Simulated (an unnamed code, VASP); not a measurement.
# Rb2Te (Fm-3m) in two plane-wave programs, part 2 of 2

One calculation is typed for both programs; each brings its own data sets. How far apart do they land? The cell is taken from a series of runs on this material, whose earlier steps may have relaxed, scaled, displaced or heated it; both programs get it as it stands.

VASP 6.6.1 and the unnamed code.

So far: The structure; the unnamed code: relaxation of cell and atoms, PBEsol; VASP: relaxation of cell and atoms, PBEsol.

## 3. VASP: relaxation of cell and atoms, PBEsol (continued)

Level of this step: VASP Kohn-Sham DFT of a periodic cell, PBEsol, VASP PAW PBE potentials, recommended; plane waves and PAW (Rb_sv, Te) (VASP).

Numbers of over 12 decimals in the logs are rounded to 6 here.

OUTCAR, selected parts (step 3):

```text
 ion  position               nearest neighbor table
   1  0.250  0.250  0.250-   3 3.71   3 3.71   3 3.71   3 3.71   2 4.28   2 4.28   2 4.28   2 4.28
                             2 4.28   2 4.28
   2  0.750  0.750  0.750-   3 3.71   3 3.71   3 3.71   3 3.71   1 4.28   1 4.28   1 4.28   1 4.28
                             1 4.28   1 4.28
   3  0.000  0.000  0.000-   2 3.71   2 3.71   2 3.71   1 3.71   2 3.71   1 3.71   1 3.71   1 3.71

----------------------------------------------------------------------------------------

  volume of cell :     156.9269

  direct lattice vectors                    reciprocal lattice vectors
     0.000000000  4.281104400  4.281104400    -0.116792293  0.116792293  0.116792293
     4.281104400  0.000000000  4.281104400     0.116792293 -0.116792293  0.116792293
     4.281104400  4.281104400  0.000000000     0.116792293  0.116792293 -0.116792293

 Following reciprocal coordinates:
            Coordinates               Weight
  0.000000  0.000000  0.000000      1.000000
  0.166667  0.000000  0.000000      8.000000
  0.333333  0.000000  0.000000      8.000000
  0.500000  0.000000  0.000000      4.000000
  0.166667  0.166667  0.000000      6.000000
  0.333333  0.166667  0.000000     24.000000
  0.500000  0.166667  0.000000     24.000000
 -0.333333  0.166667  0.000000     24.000000
 -0.166667  0.166667  0.000000     12.000000
  0.333333  0.333333  0.000000      6.000000
  0.500000  0.333333  0.000000     24.000000
 -0.333333  0.333333  0.000000     12.000000
  0.500000  0.500000  0.000000      3.000000
  0.500000  0.333333  0.166667     24.000000
 -0.333333  0.333333  0.166667     24.000000
 -0.333333  0.500000  0.166667     12.000000
   k-points           NKPTS =     16   k-points in BZ     NKDIM =     16   number of bands    NBANDS=     16
   number of dos      NEDOS =    301   number of ions     NIONS =      3
   total plane-waves  NPLWV = 110592
[...]
12      -0.0944      2.00000
     13       3.8481      0.00000
     14       4.1276      0.00000
     15       4.6966      0.00000
     16       4.6966      0.00000

 k-point     5 :       0.1667    0.1667    0.0000
  band No.  band energies     occupation
      1     -26.3106      2.00000
      2     -26.2735      2.00000
      3     -10.5481      2.00000
      4     -10.5481      2.00000
      5     -10.4702      2.00000
      6     -10.4525      2.00000
      7     -10.3232      2.00000
      8     -10.3232      2.00000
      9      -8.5035      2.00000
     10      -0.4803      2.00000
     11      -0.1767      2.00000
     12      -0.1767      2.00000
     13       2.5823      0.00000
     14       4.1832      0.00000
     15       4.5165      0.00000
     16       5.7649      0.00000

 k-point     6 :       0.3333    0.1667    0.0000
  band No.  band energies     occupation
      1     -26.3047      2.00000
      2     -26.2790      2.00000
      3     -10.5839      2.00000
      4     -10.5461      2.00000
      5     -10.5265      2.00000
      6     -10.4110      2.00000
      7     -10.3409      2.00000
      8     -10.3316      2.00000
      9      -8.4099      2.00000
     10      -0.6042      2.00000
     11      -0.1501      2.00000
     12      -0.1101      2.00000
     13       3.2928      0.00000
     14       4.0962      0.00000
     15       4.7214      0.00000
     16       5.0974      0.00000

 k-point     7 :       0.5000    0.1667    0.0000
  band No.  band energies     occupation
      1     -26.2954      2.00000
      2     -26.2880      2.00000
      3     -10.6443      2.00000
      4     -10.5258      2.00000
      5     -10.5144      2.00000
      6     -10.3884      2.00000
      7     -10.3679      2.00000
      8     -10.3557      2.00000
      9      -8.3407      2.00000
     10      -0.5797      2.00000
     11      -0.1933      2.00000
     12      -0.0701      2.00000
     13       3.5913      0.00000
     14       4.1577      0.00000
     15       4.8807      0.00000
     16       4.8995      0.00000

------------------------ aborting loop because EDIFF is reached ----------------------------------------

  FORCE on cell =-STRESS in cart. coord.  units (eV):
  Direction    XX          YY          ZZ          XY          YZ          ZX
  --------------------------------------------------------------------------------------
  augment   -27.98434   -27.98434   -27.98434    -0.00000    -0.00000    -0.00000
  -------------------------------------------------------------------------------------
  Total        0.0205860      0.0205860      0.0205860      0.0000000     -0.0000000      0.0000000
  in kB        0.2197326      0.2197326      0.2197326      0.0000000     -0.0000000      0.0000000
  external PRESSURE =       0.2197326 kB  Pullay stress =       0.0000000 kB

 VOLUME and BASIS-vectors are now :
 -----------------------------------------------------------------------------
  energy-cutoff  :      600.00
  volume of cell :      150.10
      direct lattice vectors                 reciprocal lattice vectors
     0.000000000  4.218126754  4.218126754    -0.118536030  0.118536030  0.118536030
     4.218126754  0.000000000  4.218126754     0.118536030 -0.118536030  0.118536030
     4.218126754  4.218126754 -0.000000000     0.118536030  0.118536030 -0.118536030

 POSITION                                       TOTAL-FORCE (eV/Angst)
 -----------------------------------------------------------------------------------
      2.10906      2.10906      2.10906        -0.000000     -0.000000     -0.000000
      6.32719      6.32719      6.32719         0.000000      0.000000     -0.000000
      0.00000      0.00000     -0.00000         0.000000      0.000000      0.000000
 -----------------------------------------------------------------------------------
    total drift:                               -0.000000     -0.000000      0.000000

  FREE ENERGIE OF THE ION-ELECTRON SYSTEM (eV)
  ---------------------------------------------------
  free  energy   TOTEN  =        -8.5165756945 eV

  energy  without entropy=       -8.5165756945  energy(sigma->0) =       -8.51657569

 reached required accuracy - stopping structural energy minimisation

[... 9 further parts left out ...]
```

CONTCAR:

```
Rb2Te
   1.00000000000000
     0.0000000000000000    4.2181267538506395    4.2181267538506395
     4.2181267538506395    0.0000000000000000    4.2181267538506395
     4.2181267538506395    4.2181267538506395   -0.0000000000000000
  Rb              Te
     2     1
Direct
     0.2500000000000000    0.2500000000000000    0.2500000000000000
     0.7500000000000000    0.7500000000000000    0.7500000000000000
     0.0000000000000000    0.0000000000000000    0.0000000000000000
```

## 4. Side by side

Known differences besides the potentials themselves: the data sets hold 34 valence electrons in the unnamed code (on its default PAW (the set named soft_2) files) and 24 in VASP; the cutoff is 420 eV in the unnamed code and 600 eV in VASP; the unnamed code makes its cores anew for this functional, VASP keeps those of its PBE data sets; the unnamed code adds a Pulay correction to the stress that steers its cell, VASP none. Total energies have different zeros and are not compared.

The two programs side by side:

| quantity | unnamed code | VASP | difference |
| --- | --- | --- | --- |
| volume (Å³) | 149.55 | 150.10 | -0.37 % |
| edge a after relaxation, in the typed setting (Å) | 5.958 | 5.965 | -0.12 % |

## 5. Summary of results

```json
{"difference in volume (relaxation of cell and atoms, PBEsol)": "-0.37 %"}
```

**Reading.** The difference in volume is -0.37 % (relaxation of cell and atoms, PBEsol), within the 1.2 % picked in this series as the mark of a large difference, as far as the stopping tolerances let one tell. The data sets hold unlike numbers of valence electrons (34 in the unnamed code and 24 in VASP), so part of the differences may come from the potentials. How closely two codes agree says nothing of how well the functional describes the real material.

Wall times of the underlying runs (cell relaxation, PBEsol, Rb2Te, 3 atoms, k-mesh 6×6×6), on shared hosts:

| program | cutoff | hardware | wall time |
| --- | --- | --- | --- |
| VASP | 600 eV | 1 MPI rank of an x86-64 processor (model not recorded) | not given |
| unnamed code | 420 eV | 1 thread of Arm Neoverse V2 | 17 s |

[Lines on the potential files, build, host, timing and source positions are cut from VASP's logs without a mark.]

[Logs are printed without paths, hosts, clocks, repeated set-up lines and the standing remarks that a program may print on its own settings, such as how far it seeks lower states.]

[Hosts, paths, dates, database ids (printed as entryN), source tags and the programs' standing remarks are cut or masked in the printed files.]

[VASP runs that did not converge can be left out without a line of their own.]
